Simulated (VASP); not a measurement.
# TaGa3 (I4/mmm) in VASP: single point with PBEsol

Aim: the single point of TaGa3 with PBEsol.

Program: VASP 6.6.1. These are calculated values, not measurements. Logs are shortened: lines on timing, memory, paths and dates and some standing lists are left out, and cuts for length are marked.

## (1) The cell of the first run

It takes space group I4/mmm (No. 139, tetragonal). The conventional cell has a = 3.796 Å, b = 3.796 Å, c = 8.704 Å, α = 90.00°, β = 90.00°, γ = 90.00°. Within 3.5 Å of Ta (site symmetry 4/mmm) lie 12 Ga at 2.68 to 2.89 Å. Ga (site symmetry -4m2) has 8 Ga at 2.68 to 2.89 Å and 4 Ta at 2.89 Å within 3.5 Å. Ga (site symmetry 4/mmm) has 4 Ta at 2.68 Å and 8 Ga at 2.89 Å within 3.5 Å.

## (2) Single point, PBEsol

INCAR

```
SYSTEM = TaGa3
PREC     = Accurate       ! precision mode
ENCUT    = 520            ! plane-wave cutoff, eV
EDIFF    = 1E-6           ! SCF threshold, eV
ISMEAR   = 0              ! smearing method
SIGMA    = 0.1            ! smearing width, eV
LREAL    = .False.        ! projectors in reciprocal space
LASPH    = .True.         ! aspherical terms in the spheres
NELM     = 60             ! most SCF steps
ALGO     = Normal         ! electronic algorithm
ISIF     = 2              ! what is computed and relaxed
LWAVE    = .False.        ! write WAVECAR
LCHARG   = .False.        ! write CHGCAR
GGA      = PS             ! functional
NBANDS   = 33             ! bands
```

KPOINTS

```
regular mesh
0
Gamma
  6 6 6
  0 0 0
```

POSCAR

```
TaGa3
1.0
   -1.8980000000      1.8980000000      4.3520000000
    1.8980000000     -1.8980000000      4.3520000000
    1.8980000000      1.8980000000     -4.3520000000
Ta Ga
1 3
Direct
    0.0000000000      0.0000000000      0.0000000000
    0.7500000000      0.2500000000      0.5000000000
    0.2500000000      0.7500000000      0.5000000000
    0.5000000000      0.5000000000      0.0000000000
```

Potentials or basis: VASP PAW PBE potentials, release 64 (Ta_pv, Ga_d).

Launch:

```bash
cat potpaw_PBE.64/Ta_pv/POTCAR potpaw_PBE.64/Ga_d/POTCAR > POTCAR
mpirun -np 1 vasp_std > vasp.out
```

OUTCAR:

```text
SYSTEM = TaGa3
   PREC = Accurate
   ENCUT = 520
   EDIFF = 1E-6
   ISMEAR = 0
   LREAL = .False.
   LASPH = .True.
   NELM = 60
   ISIF = 2
   GGA = PS

 ion  position               nearest neighbor table
   1  0.000  0.000  0.000-   4 2.68   4 2.68   4 2.68   4 2.68   3 2.89   2 2.89   3 2.89   2 2.89
                             2 2.89   2 2.89   3 2.89   3 2.89
   2  0.750  0.250  0.500-   3 2.68   3 2.68   3 2.68   3 2.68   4 2.89   1 2.89   4 2.89   1 2.89
                             4 2.89   4 2.89   1 2.89   1 2.89
   3  0.250  0.750  0.500-   2 2.68   2 2.68   2 2.68   2 2.68   4 2.89   1 2.89   4 2.89   1 2.89
                             1 2.89   1 2.89   4 2.89   4 2.89
   4  0.500  0.500  0.000-   1 2.68   1 2.68   1 2.68   1 2.68   3 2.89   2 2.89   3 2.89   2 2.89
                             3 2.89   3 2.89   2 2.89   2 2.89

  LATTYP: Found a body centered tetragonal cell.
 ALAT       =     3.7960000000
 C/A-ratio  =     2.2929399368

  Lattice vectors:

 A1 = (  -1.8980000000,   1.8980000000,   4.3520000000)
 A2 = (   1.8980000000,  -1.8980000000,   4.3520000000)
 A3 = (   1.8980000000,   1.8980000000,  -4.3520000000)

Analysis of symmetry for initial positions (statically):
=====================================================================
 Subroutine PRICEL returns:
 Original cell was already a primitive cell.

 Routine SETGRP: Setting up the symmetry group for a
 body centered tetragonal supercell.

 Subroutine GETGRP returns: Found 16 space group operations
 (whereof 16 operations were pure point group operations)
 out of a pool of 16 trial point group operations.

The static configuration has the point symmetry D_4h.

Analysis of symmetry for dynamics (positions and initial velocities):
=====================================================================
 Subroutine PRICEL returns:
 Original cell was already a primitive cell.

 Routine SETGRP: Setting up the symmetry group for a
 body centered tetragonal supercell.

 Subroutine GETGRP returns: Found 16 space group operations
 (whereof 16 operations were pure point group operations)
 out of a pool of 16 trial point group operations.

The dynamic configuration has the point symmetry D_4h.

 Subroutine INISYM returns: Found 16 space group operations
 (whereof 16 operations are pure point group operations),
 and found     1 'primitive' translations

----------------------------------------------------------------------------------------

                                     Primitive cell

  volume of cell :      62.7106

  direct lattice vectors                    reciprocal lattice vectors
    -1.898000000  1.898000000  4.352000000     0.000000000  0.263435195  0.114889706
     1.898000000 -1.898000000  4.352000000     0.263435195  0.000000000  0.114889706
     1.898000000  1.898000000 -4.352000000     0.263435195  0.263435195  0.000000000

  length of vectors
     5.113190002  5.113190002  5.113190002     0.287398237  0.287398237  0.372553625

  position of ions in fractional coordinates (direct lattice)
     0.000000000  0.000000000  0.000000000
     0.750000000  0.250000000  0.500000000
     0.250000000  0.750000000  0.500000000
     0.500000000  0.500000000  0.000000000

  ion indices of the primitive-cell ions
   primitive index   ion index
                 1           1
                 2           2
                 3           3
                 4           4

----------------------------------------------------------------------------------------

 KPOINTS: regular mesh

Automatic generation of k-mesh.
 Grid dimensions read from file:
 generate k-points for:    6    6    6

 Generating k-lattice:

  Cartesian coordinates                     Fractional coordinates (reciprocal lattice)
     0.000000000  0.043905866  0.019148284     0.166666667 -0.000000000  0.000000000
     0.043905866  0.000000000  0.019148284    -0.000000000  0.166666667  0.000000000
     0.043905866  0.043905866  0.000000000     0.000000000  0.000000000  0.166666667

  Length of vectors
     0.047899706  0.047899706  0.062092271

  Shift w.r.t. Gamma in fractional coordinates (k-lattice)
     0.000000000  0.000000000  0.000000000

 Subroutine IBZKPT returns following result:
 ===========================================

 Found     30 irreducible k-points:

 Following reciprocal coordinates:
            Coordinates               Weight
  0.000000  0.000000  0.000000      1.000000
  0.166667  0.000000 -0.000000      8.000000
  0.333333  0.000000  0.000000      8.000000
  0.500000  0.000000  0.000000      4.000000
  0.166667  0.166667  0.000000      8.000000
  0.333333  0.166667  0.000000     16.000000
[... 16 lines left out ...]
 -0.333333 -0.333333  0.166667      8.000000
 -0.166667 -0.333333  0.166667      8.000000
 [... further k-points ...]
   k-points           NKPTS =     30   k-points in BZ     NKDIM =     30   number of bands    NBANDS=     33
   number of dos      NEDOS =    301   number of ions     NIONS =      4
   total plane-waves  NPLWV =  64000
   dimension x,y,z NGX =    40 NGY =   40 NGZ =   40
   dimension x,y,z NGXF=    80 NGYF=   80 NGZF=   80
   ions per type =               1   3
   NGX,Y,Z   is equivalent  to a cutoff of  13.01, 13.01, 13.01 a.u.
   NGXF,Y,Z  is equivalent  to a cutoff of  26.01, 26.01, 26.01 a.u.
 SYSTEM =  TaGa3
   PREC   = accura    normal or accurate (medium, high low for compatibility)
   ISTART =      0    job   : 0-new  1-cont  2-samecut
   ICHARG =      2    charge: 1-file 2-atom 10-const
   ISPIN  =      1    spin polarized calculation?
   LNONCOLLINEAR =      F non collinear calculations
   LSORBIT =      F    spin-orbit coupling
   LASPH  =      T    aspherical Exc in radial PAW
   ENCUT  =  520.0 eV  38.22 Ry    6.18 a.u.   9.51  9.51  9.51*2*pi/ulx,y,z
   NELM   =     60;   NELMIN=  2; NELMDL= -5     # of ELM steps
   EDIFF  = 0.1E-05   stopping-criterion for ELM
   LREAL  =      F    real-space projection
   EDIFFG = 0.1E-04   stopping-criterion for IOM
   NSW    =      0    number of steps for IOM
   IBRION =     -1    ionic relax: 0-MD 1-quasi-New 2-CG
   NFREE  =      0    steps in history (QN), initial steepest desc. (CG)
   ISIF   =      2    stress and relaxation
   ISYM   =      2    0-nonsym 1-usesym 2-fastsym
   POTIM  = 0.5000    time-step for ionic-motion
   TEBEG  =    0.0;   TEEND  =   0.0 temperature during run
   PSTRESS=    0.0 pullay stress
   NELECT =      50.0000    total number of electrons
   NUPDOWN=      -1.0000    fix difference up-down
   EMIN   =  10.00;   EMAX   =-10.00  energy-range for DOS
   EFERMI =   0.00;   METHOD = LEGACY
   ISMEAR =     0;   SIGMA  =   0.10  broadening in eV -4-tet -1-fermi 0-gaus
   EFERMI_NEDOS =   21; number of points for ismear=-14 and -15
   IALGO  =     38    algorithm
   IMIX   =      4    mixing-type and parameters
     AMIX     =   0.40;   BMIX     =  1.00
     AMIX_MAG =   1.60;   BMIX_MAG =  1.00
  volume/ion in A,a.u.               =      15.68       105.80
  Fermi-wavevector in a.u.,A,eV,Ry     =   1.518044  2.868687 31.354055  2.304458
  Thomas-Fermi vector in A             =   2.627218
   LORBIT       =      0    0 simple, 1 ext, 2 COOP (PROOUT), +10 PAW based schemes
   GGA     = PS    functional components
   LHFCALC =     F    Hartree Fock is set to
   AEXX    =    0.0000 exact exchange contribution
   IVDW    =     0    specifies the selected vdW correction
   LEPSILON=     F    determine dielectric tensor
   LRPA    =     F    only Hartree local field effects (RPA)
 non-spin polarized calculation
 Gauss-broadening in eV      SIGMA  =   0.10
  energy-cutoff  :      520.00
  volume of cell :       62.71
 maximum number of plane-waves:      1702
 NGX is ok and might be reduce to    40
   NGX = 19   NGY = 19   NGZ = 19

 number of electron      49.9999987 magnetization

 Free energy of the ion-electron system (eV)
  ---------------------------------------------------
  ext. energy  EPLUGINS =         0.00000000
  ---------------------------------------------------
  free energy    TOTEN  =       -23.50715143 eV

  energy without entropy =      -23.50113069  energy(sigma->0) =      -23.50414106

 E-fermi :   7.5882     XC(G=0): -12.4906

 val. band max:        7.5659669004   @ k =   0.5000   0.5000   0.3333
 cond. band min:       7.6331236578   @ k =  -0.3333   0.5000   0.3333
 fundamental gap:      0.0671567574
 Fermi energy:         7.5882232711

 k-point     1 :       0.0000    0.0000    0.0000
  band No.  band energies     occupation
      1     -27.3072      2.00000
      2     -27.3072      2.00000
      3     -27.1202      2.00000
      4      -8.0110      2.00000
      5      -7.9255      2.00000
      6      -7.8703      2.00000
[... 25 lines left out ...]
     32      11.9088      0.00000
     33      12.5521      0.00000

 k-point     2 :       0.1667    0.0000   -0.0000
  band No.  band energies     occupation
      1     -27.3214      2.00000
      2     -27.3066      2.00000
      3     -27.1195      2.00000
      4      -7.9686      2.00000
      5      -7.9112      2.00000
      6      -7.8408      2.00000
[... 25 lines left out ...]
     32      13.0045      0.00000
     33      14.4681      0.00000

 k-point     3 :       0.3333    0.0000    0.0000
  band No.  band energies     occupation
      1     -27.3497      2.00000
      2     -27.3055      2.00000
      3     -27.1181      2.00000
      4      -7.8930      2.00000
      5      -7.8645      2.00000
      6      -7.8429      2.00000
[... 25 lines left out ...]
     32      13.4951      0.00000
     33      14.0134      0.00000

 k-point     4 :       0.5000    0.0000    0.0000
  band No.  band energies     occupation
      1     -27.3638      2.00000
      2     -27.3049      2.00000
      3     -27.1175      2.00000
      4      -7.8804      2.00000
      5      -7.8657      2.00000
      6      -7.8015      2.00000
[... 673 lines left out ...]
     32      13.1079      0.00000
     33      15.2330      0.00000

 k-point    23 :      -0.3333   -0.3333    0.1667
  band No.  band energies     occupation
      1     -27.3217      2.00000
      2     -27.3193      2.00000
      3     -27.1211      2.00000
      4      -7.9402      2.00000
      5      -7.9358      2.00000
      6      -7.8920      2.00000
[... 25 lines left out ...]
     32      13.2008      0.00000
     33      14.3268      0.00000

 k-point    24 :      -0.1667   -0.3333    0.1667
  band No.  band energies     occupation
      1     -27.3215      2.00000
      2     -27.3067      2.00000
      3     -27.1214      2.00000
      4      -7.9591      2.00000
      5      -7.9408      2.00000
      6      -7.8859      2.00000
[... 25 lines left out ...]
     32      13.1983      0.00000
     33      14.7846      0.00000

 [... further k-points ...]

------------------------ aborting loop because EDIFF is reached ----------------------------------------

  FORCE on cell =-STRESS in cart. coord.  units (eV):
  Direction    XX          YY          ZZ          XY          YZ          ZX
  --------------------------------------------------------------------------------------
  -------------------------------------------------------------------------------------
  Total       -0.7672153     -0.7672153     -0.9783025      0.0000000      0.0000000      0.0000000
  in kB      -19.6013755    -19.6013755    -24.9943850      0.0000000      0.0000000      0.0000000
  external PRESSURE =     -21.3990453 kB  Pullay stress =       0.0000000 kB

 VOLUME and BASIS-vectors are now :
 -----------------------------------------------------------------------------
  energy-cutoff  :      520.00
  volume of cell :       62.71
      direct lattice vectors                 reciprocal lattice vectors
    -1.898000000  1.898000000  4.352000000     0.000000000  0.263435195  0.114889706
     1.898000000 -1.898000000  4.352000000     0.263435195  0.000000000  0.114889706
     1.898000000  1.898000000 -4.352000000     0.263435195  0.263435195  0.000000000

 POSITION                                       TOTAL-FORCE (eV/Angst)
 -----------------------------------------------------------------------------------
      0.00000      0.00000      0.00000         0.000000      0.000000      0.000000
     -0.00000      1.89800      2.17600         0.000000     -0.000000     -0.000000
      1.89800     -0.00000      2.17600        -0.000000      0.000000     -0.000000
      0.00000      0.00000      4.35200         0.000000      0.000000      0.000000
 -----------------------------------------------------------------------------------
    total drift:                               -0.000000     -0.000000      0.000000

  FREE ENERGIE OF THE ION-ELECTRON SYSTEM (eV)
  ---------------------------------------------------
  free  energy   TOTEN  =       -23.5071514340 eV

  energy  without entropy=      -23.5011306942  energy(sigma->0) =      -23.50414106
```

Wall time 34 s (1 thread of Intel Xeon 6975P-C (Granite Rapids), shared host); peak memory 0.26 GiB.

What came out:

| Item | Value |
| --- | --- |
| Free energy | -23.5072 eV |
| Pressure | -2.1 GPa |
| Band gap on the k mesh | zero (bands 25 and 26 overlap by 0.62 eV) |

Caveat: the PAW data sets were made with another functional, which shifts forces and pressure a little; spin-orbit coupling is left out, which moves the levels of the heavy elements.
